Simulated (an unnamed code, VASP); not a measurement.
**BeTe: VASP beside the unnamed code**

Aim: how closely do two programs agree when they are given the same cell, functional and k mesh? The structure shown is the end of the unnamed-code relaxation below.

Main program and level: unnamed code; plane waves, with VASP 6.6.1 beside it; RPBE.

## Step 1: The structure

Symmetry: F-43m, No. 216, cubic system. Conventional cell: a = 5.650 Å, b = 5.650 Å, c = 5.650 Å, α = 90.00°, β = 90.00°, γ = 90.00°. Nearest to Be lie 4 Te at 2.45 Å. Nearest to Te lie 4 Be at 2.45 Å. Farther neighbours and most contacts between anions are not listed.

## Step 2: unnamed code: relaxation, RPBE

The unnamed code runs on its default PAW (the set named soft_2) files.

This run makes the geometry at which the two programs are then compared.

The input, input.yaml:

```yaml
crystal:
  lattice:
    - [0.0, 2.8584041238, 2.8584041238]
    - [2.8584041238, 0.0, 2.8584041238]
    - [2.8584041238, 2.8584041238, 0.0]
  atoms:
    - { symbol: Be, position: [0.0, 0.0, 0.0] }
    - { symbol: Te, position: [0.25, 0.25, 0.25] }
kpoints:
  mp_grid: { grid: [8, 8, 8] }
hamiltonian:
  xc: rpbe
scf:
  occupations: { method: fixed }
output:
  forces: true
  stress: true
  eigenvalues: true
relax:
  adjacent_minimum: "off"
  f_tol: 0.001
  max_steps: 60
  cell: { stress_tol: 0.05, p_target: 2.0 }
```

Run with:

```bash
$ dft run input.yaml --threads 4 --pin off --max-ram 8192MiB --backend cpu --events-out ev --progress --plain --runs-dir out
```

Numbers of over 12 decimals in the logs are rounded to 6 here.

Log:

```text
Engine: dft, aarch64-unknown-linux-gnu
Pseudopotentials: kind: paw
Pseudopotential: Be, paw, valence charge 2, recommended cutoff 420 eV (normal), Be.paw
Pseudopotential: Te, paw, valence charge 16, recommended cutoff 420 eV (normal), Te.paw
Functional definition: RPBE
  parameter kappa = 0.804
  parameter beta = 0.066725
  exchange = rpbe_x(kappa = kappa, mu = beta*pi^2/3)
  correlation = pbe_c(beta = beta)
Crystal: 2 atoms, lattice volume = 46.709 Å³
Basis set: ecut = 420 eV, 941 PW (Γ), exchange–correlation on 60×60×60 points (8 copies of the dense FFT grid, shifted against one another)
Bands: 13, of which v1, the nominal top of the filled ones, is band 9 counted from 1 (8 counted from 0)
Symmetry: 24 space group operations
Space group: F-43m (ITA 216), of the structure as read, at distance tolerance 3.6e-5 Å
k-points: 29 of 512 (time reversal used)
Non-local potential: Be, projectors of the file, l = 0: 2, l = 1: 2, l = 2: 1
Non-local potential: Te, projectors of the file, l = 0: 2, l = 1: 2, l = 2: 2, l = 3: 2
PAW form: soft (Blöchl's): semilocal exchange-correlation on the pseudo side does not see the compensation charge
PAW frozen core: Be, regenerated for the run's functional, and the local potential with it (the file was generated under x = pbe(κ = 0.804, μ = 0.219515), c = pbe(β = 0.066725))
PAW frozen core: Te, regenerated for the run's functional, and the local potential with it (the file was generated under x = pbe(κ = 0.804, μ = 0.219515), c = pbe(β = 0.066725))
PAW one-centre angular grid: Be, 110 points (default); XC on 64 Gauss nodes
PAW one-centre angular grid: Te, 590 points (default); XC on 64 Gauss nodes
Initial density: superposition of atomic densities (neutral atoms: chi_scale 0, normalization atom), corrected by the library's trained network
Initial wavefunctions: pseudopotential atomic-orbital guess
Functional: x = rpbe, c = pbe(β = 0.066725)
SCF iter   1: F=—  HF=-7083.246656 eV  |F-HF|=—  |Δ(HF+E_count)|=         —  Δρ=1.53e-3  dr2=9.02e-4  ethr=1.77e-3  ⟨swp⟩=5.6  Hψ=2077  notcnv=0  defer=40
preconditioner: auto → none  [insulator: Δε(μ)=2.181 eV  Ē_g=10.111 eV  n_scr=14 (ndim 8)  ℏωp=15.4 eV  f_vac=0.013  ε∞_Penn≈3.3]
SCF iter   2: F=—  HF=-7083.246813 eV  |F-HF|=—  |Δ(HF+E_count)|=   1.57e-4  Δρ=7.63e-4  dr2=2.18e-4  ethr=5.01e-6  ⟨swp⟩=2.9  Hψ=947  notcnv=0  defer=50
SCF iter   3: F=—  HF=-7083.246941 eV  |F-HF|=—  |Δ(HF+E_count)|=   1.27e-4  Δρ=3.70e-4  dr2=4.02e-5  ethr=1.21e-6  ⟨swp⟩=2.0  Hψ=531  notcnv=0  defer=50
SCF iter   4: F=—  HF=-7083.247007 eV  |F-HF|=—  |Δ(HF+E_count)|=   6.65e-5  Δρ=5.50e-5  dr2=2.39e-6  ethr=2.23e-7  ⟨swp⟩=2.0  Hψ=547  notcnv=0  defer=51
iter 5 did not close the SCF: its close was put off for the readings that it lacked (scf_convergence_deferred on its scf_iter line)
SCF iter   5: F=-7083.247007 eV  HF=-7083.247007 eV  |F-HF|=4.32e-8  |Δ(HF+E_count)|=   3.22e-7  Δρ=6.60e-6  dr2=2.22e-8  ethr=1.33e-8  ⟨swp⟩=3.0  Hψ=638  notcnv=0  defer=53
SCF iter   6: F=-7083.247007 eV  HF=-7083.247007 eV  |F-HF|=3.43e-9  |Δ(HF+E_count)|=   6.33e-8  Δρ=2.35e-6  dr2=4.80e-9  ethr=1.24e-10  ⟨swp⟩=6.4  Hψ=1965  notcnv=0
SCF 1 converged in 6 iterations: F = -7083.247007 eV  dr2 = 4.80e-9
  greatest PAW one-centre occupation: 0.997 electrons in one spin orbital (limit 2), on the Te atom at site 1 (counted from 0), in its partial waves of l = 2
relax step   1: F+E_penalty+E_count = -7083.24700740 eV  Δ(F+E_penalty+E_count) = +0.000e0 eV  max|allowed force component| = 1.498e-16 eV/Å  Δτ_max = 0.0000 Å  P = -0.005 GPa  Ω = 46.709 Å³  (6 SCF iters, dr2 threshold 1.00e-7 eV, accepted)
[...]
relax step   2: F+E_penalty+E_count = -7083.22421791 eV  Δ(F+E_penalty+E_count) = +2.279e-2 eV  max|allowed force component| = 2.891e-17 eV/Å  Δτ_max = 0.0000 Å  P = +3.168 GPa  Ω = 44.252 Å³  energy of the carried Pulay correction = +3.838e-4 eV  (5 SCF iters, dr2 threshold 2.00e-7 eV, accepted)
[...]
relax step   3: F+E_penalty+E_count = -7083.23795608 eV  Δ(F+E_penalty+E_count) = -1.374e-2 eV  max|allowed force component| = 7.112e-17 eV/Å  Δτ_max = 0.0000 Å  P = +1.941 GPa  Ω = 45.126 Å³  energy of the carried Pulay correction = +2.449e-4 eV  (5 SCF iters, dr2 threshold 2.00e-7 eV, accepted)
[...]
relax step   4: F+E_penalty+E_count = -7083.23743921 eV  Δ(F+E_penalty+E_count) = +5.169e-4 eV  max|allowed force component| = 5.493e-17 eV/Å  Δτ_max = 0.0000 Å  P = +1.999 GPa  Ω = 45.083 Å³  energy of the carried Pulay correction = +2.516e-4 eV  (4 SCF iters, dr2 threshold 8.61e-9 eV, accepted)
[...]
relax step   5: F+E_penalty+E_count = -7083.23720774 eV  Δ(F+E_penalty+E_count) = +2.315e-4 eV  max|allowed force component| = 6.014e-17 eV/Å  Δτ_max = 0.0000 Å  P = +1.996 GPa  Ω = 45.083 Å³  stress off target by 3.73e-3 GPa  SCF on the basis re-selected at this cell (its energy is not comparable with the rows above)  (5 SCF iters)
basis re-selected at this cell: Δ(F+E_penalty+E_count) = +2.315e-4 eV, ΔP = -0.003 GPa vs the last step (what re-selecting the basis moved, of the pressure what is left beyond the Pulay correction that the steps carried, after the strain that the cell walked since its last selection, with what the two solves' SCF thresholds leave and, on support functions, any second-order correction that the steps lacked; it is no measure of the basis error at this ecutwfc). The dense FFT grid was sized anew with the basis: this SCF ran on 27×27×27 points, the steps before it on 30×30×30, so part of this shift can come from that change (see relax.cell in the input reference). [rest of the remark cut]
SCF converged after 5 iterations
Free energy (F): -7083.237208 eV
Harris-Foulkes:  -7083.237208 eV  (|F-HF|=0.00e0)
Internal energy: -7083.237208 eV  (E = F + TS)
E sigma→0 (E₀):  -7083.237208 eV
Fermi energy:    7.375000 eV
--- Per-component energies (eV) ---
  E_band       = -268.261201
  E_kinetic    = 199.297493
  E_local      = -1376.170452  (includes V_loc(G=0)·N_el)
  E_nonlocal   = -306.258166
  E_hartree    = 860.347398
  E_xc         = -143.433097
  E_vxc        = -123.792069  (∫ρ·V_xc dr)
  E_paw        = -4732.435327  (= ΣΔE_a)
  E_vpaw       = -382.032598  (= ΣTr[D̂ρ^β])
  E_aug_tail   = -0.000168  (compensation charges beyond the density's cutoff)
  E_ewald      = -1584.539437
  E_core_change = -0.045450  (= ΣΔE_core)
  E_smearing   = -0.000000  (= −TS)
  E_closure    = -0.000000  (closes the sum)
  Σ components = -7083.237208   (vs F -7083.237208, Δ=0.00e0)
--- Forces (eV/Å), atoms counted from 1 ---
  atom   1  Be     0.00000000    -0.00000000    -0.00000000
  atom   2  Te    -0.00000000    -0.00000000    -0.00000000
  max |Σ_I F_I| component: 1.48e-16 eV/Å
--- Stress (GPa, compression-positive) ---
        1.996267       0.000000       0.000000
        0.000000       1.996267       0.000000
        0.000000       0.000000       1.996267
  P = ⅓ Tr σ = 1.9963 GPa (19.963 kbar)
--- Band table (eV; the first three rows and the last of 29) ---
  k-point 0: bands = [... 5 lower, -4.8378, 7.3750, 7.3750, 7.3750, 11.0370, 11.0370, 11.0370, 11.2273]
  k-point 1: bands = [... 5 lower, -4.6923, 6.0854, 7.1454, 7.1454, 10.9660, 11.3763, 11.3763, 12.4994]
  k-point 2: bands = [... 5 lower, -4.2913, 4.1083, 6.7146, 6.7146, 10.7344, 11.9068, 11.9068, 14.4535]
  k-point 28: bands = [... 5 lower, -3.0020, 2.8275, 3.7601, 4.2422, 12.7607, 12.9885, 13.0344, 13.5534]
--- Relaxed structure (4 steps of the walk, 4 accepted, 1 SCFs on fresh bases) ---
  F+E_penalty+E_count = -7083.23720774 eV   max|allowed force component| = 6.014e-17 eV/Å   (the final SCF, on the basis selected at the relaxed cell)
  cell:  # Å, volume = 45.0834 Å³
    - [0, 2.824850, 2.824850]
    - [2.824850, 0, 2.824850]
    - [2.824850, 2.824850, 0]
  atoms:
    - { symbol: Be, position: [0, 0, 0] }
    - { symbol: Te, position: [0.25, 0.25, 0.25] }
```

Elapsed: 3.3 s, on 4 threads of Arm Neoverse V1, shared host; peak memory 0.34 GiB.

## Step 3: VASP: single point, RPBE, pair 1

The same cell, functional and mesh now go to VASP, with its own data sets.

Lines of VASP's logs that name or quote its potential files are left out.

The input, INCAR:

```
SYSTEM = BeTe
PREC = Accurate
ENCUT = 600
EDIFF = 1E-06
NELM = 120
ISMEAR = 0
SIGMA = 0.01
LREAL = .FALSE.
ALGO = Normal
GGA = RP
NBANDS = 10
LORBIT = 11
LWAVE = .FALSE.
LCHARG = .FALSE.
ISIF = 2
LASPH = .TRUE.
GGA_COMPAT = .FALSE.
EFERMI = MIDGAP
```

The input, POSCAR:

```
BeTe
1.0
    0.0000000000      2.8248503266      2.8248503266
    2.8248503266      0.0000000000      2.8248503266
    2.8248503266      2.8248503266      0.0000000000
Be Te
1 1
Direct
    0.0000000000      0.0000000000      0.0000000000
    0.2500000000      0.2500000000      0.2500000000
```

The input, KPOINTS:

```
Automatic mesh
0
Gamma
8 8 8
0 0 0
```

Potentials, in the order of the species: Be and Te (PBE family, release 64).

Run with:

```bash
$ mpirun -np 1 vasp_std
```

Log:

```text
[banner, memory and clock lines left out]
running    1 mpi-ranks, on    1 nodes
 distrk:  each k-point on    1 cores,    1 groups
 distr:  one band on    1 cores,    1 groups

 POSCAR found type information on POSCAR BeTe
 POSCAR found :  2 types and       2 ions
|                                                                             |
|               ----> ADVICE to this user running VASP <----                  |
|                                                                             |
|     You enforced a specific xc type in the INCAR file but a different       |
|     [... a line on the potential file left out ...]
|     I HOPE YOU KNOW WHAT YOU ARE DOING!                                     |
|                                                                             |

 LDA part: xc-table for (Slater+PW92), standard interpolation
 POSCAR, INCAR and KPOINTS ok, starting setup
 FFT: planning ... GRIDC
 FFT: planning ... GRID_SOFT
 FFT: planning ... GRID
 WAVECAR not read
 entering main loop
       N       E                     dE             d eps       ncg     rms          rms(c)
DAV:   1     0.215764148501E+02    0.21576E+02   -0.36194E+03   580   0.726E+02
DAV:   2    -0.603344460567E+01   -0.27610E+02   -0.26133E+02   784   0.979E+01
DAV:   3    -0.712300617215E+01   -0.10896E+01   -0.10884E+01   752   0.224E+01
DAV:   4    -0.713416414991E+01   -0.11158E-01   -0.11157E-01   754   0.251E+00
DAV:   5    -0.713434718935E+01   -0.18304E-03   -0.18304E-03   718   0.286E-01    0.424E+00
DAV:   6    -0.705213285077E+01    0.82214E-01   -0.11109E-01   684   0.154E+00    0.258E+00
DAV:   7    -0.703225326249E+01    0.19880E-01   -0.97340E-02   696   0.153E+00    0.495E-01
DAV:   8    -0.703423090269E+01   -0.19776E-02   -0.73817E-03   660   0.535E-01    0.659E-02
DAV:   9    -0.703476216624E+01   -0.53126E-03   -0.65274E-04   684   0.157E-01    0.297E-02
DAV:  10    -0.703491595409E+01   -0.15379E-03   -0.22557E-04   642   0.859E-02    0.182E-02
DAV:  11    -0.703493120493E+01   -0.15251E-04   -0.18675E-05   706   0.276E-02    0.108E-02
DAV:  12    -0.703493575684E+01   -0.45519E-05   -0.13269E-05   634   0.228E-02    0.526E-03
DAV:  13    -0.703493583473E+01   -0.77890E-07   -0.15312E-07   572   0.271E-03
   1 F= -.70349358E+01 E0= -.70349358E+01  d E =0.000000E+00
```

Hardware: 1 MPI rank of AMD EPYC 9R45 (Zen 5), shared host.

From OUTCAR (step 3):

```text
ion  position               nearest neighbor table
   1  0.000  0.000  0.000-   2 2.45   2 2.45   2 2.45   2 2.45
   2  0.250  0.250  0.250-   1 2.45   1 2.45   1 2.45   1 2.45

  LATTYP: Found a face centered cubic cell.
 ALAT       =     5.6497006532

 Subroutine GETGRP returns: Found 24 space group operations
 (whereof 24 operations were pure point group operations)

The static configuration has the point symmetry T_d .

 Found     29 irreducible k-points:

   k-points           NKPTS =     29   k-points in BZ     NKDIM =     29   number of bands    NBANDS=     10

   dimension x,y,z NGX =    32 NGY =   32 NGZ =   32
   dimension x,y,z NGXF=    64 NGYF=   64 NGZF=   64

   ENCUT  =  600.0 eV  44.10 Ry    6.64 a.u.   7.98  7.98  7.98*2*pi/ulx,y,z

   NELECT =       8.0000    total number of electrons

 k-points in reciprocal lattice and weights: Automatic mesh
   0.00000000  0.00000000  0.00000000       0.002
   0.12500000  0.00000000  0.00000000       0.016
   0.25000000  0.00000000  0.00000000       0.016
   0.37500000  0.00000000  0.00000000       0.016
   0.50000000  0.00000000  0.00000000       0.008
   0.12500000  0.12500000  0.00000000       0.012
   0.25000000  0.12500000  0.00000000       0.047
   0.37500000  0.12500000  0.00000000       0.047
   0.50000000  0.12500000  0.00000000       0.047
[...]
-0.37500000  0.50000000  0.12500000       0.023
  -0.25000000  0.50000000  0.25000000       0.012

 average (electrostatic) potential at core
       1 -34.8997       2 -88.8881

 E-fermi :   6.1247

 k-point     1 :       0.0000    0.0000    0.0000
  band No.  band energies     occupation
      1      -7.1338      2.00000
      2       5.0791      2.00000
      3       5.0791      2.00000
      4       5.0791      2.00000
      5       8.7218      0.00000
      6       8.7218      0.00000
      7       8.7218      0.00000
      8       8.9210      0.00000
      9      13.5347      0.00000
    ...

 k-point     2 :       0.1250    0.0000    0.0000
  band No.  band energies     occupation
      1      -6.9881      2.00000
      2       3.7869      2.00000
      3       4.8488      2.00000
      4       4.8488      2.00000
      5       8.6540      0.00000
      6       9.0601      0.00000
      7       9.0601      0.00000
      8      10.1906      0.00000
      9      13.9605      0.00000
    ...

 k-point     3 :       0.2500    0.0000    0.0000
  band No.  band energies     occupation
      1      -6.5865      2.00000
      2       1.8078      2.00000
      3       4.4172      2.00000
      4       4.4172      2.00000
      5       8.4229      0.00000
      6       9.5876      0.00000
      7       9.5876      0.00000
      8      12.1422      0.00000
      9      14.1289      0.00000
    ...

  Total        0.5905885      0.5905885      0.5905885      0.0000000      0.0000000     -0.0000000
  in kB       20.9883955     20.9883955     20.9883955      0.0000000      0.0000000     -0.0000000
  external PRESSURE =      20.9883955 kB  Pullay stress =       0.0000000 kB

  energy-cutoff  :      600.00
  volume of cell :       45.08
      direct lattice vectors                 reciprocal lattice vectors
     0.000000000  2.824850327  2.824850327    -0.177000528  0.177000528  0.177000528
     2.824850327  0.000000000  2.824850327     0.177000528 -0.177000528  0.177000528
     2.824850327  2.824850327  0.000000000     0.177000528  0.177000528 -0.177000528

 POSITION                                       TOTAL-FORCE (eV/Angst)
 -----------------------------------------------------------------------------------
      0.00000      0.00000      0.00000         0.000000      0.000000     -0.000000
      1.41243      1.41243      1.41243        -0.000000     -0.000000      0.000000
 -----------------------------------------------------------------------------------
    total drift:                                0.000000      0.000000      0.000000

  FREE ENERGIE OF THE ION-ELECTRON SYSTEM (eV)
  ---------------------------------------------------
  free  energy   TOTEN  =        -7.0349358347 eV

  energy  without entropy=       -7.0349358347  energy(sigma->0) =       -7.03493583

 total charge
# of ion       s       p       d       tot
------------------------------------------
    1        0.374   0.561   0.000   0.936
    2        1.329   2.143   0.033   3.505
--------------------------------------------------
tot          1.703   2.704   0.033   4.440

[... 3 further parts left out ...]
```

The run ends at a pressure of 2.10 GPa.

(Part 1 of 2 ends here.)

[Lines on the potential files, build, host, timing and source positions are cut from VASP's logs without a mark.]

[Logs are printed without paths, hosts, clocks, repeated set-up lines and the standing remarks that a program may print on its own settings, such as how far it seeks lower states.]

[Hosts, paths, dates, database ids (printed as entryN), source tags and the programs' standing remarks are cut or masked in the printed files.]

[VASP runs that did not converge can be left out without a line of their own.]
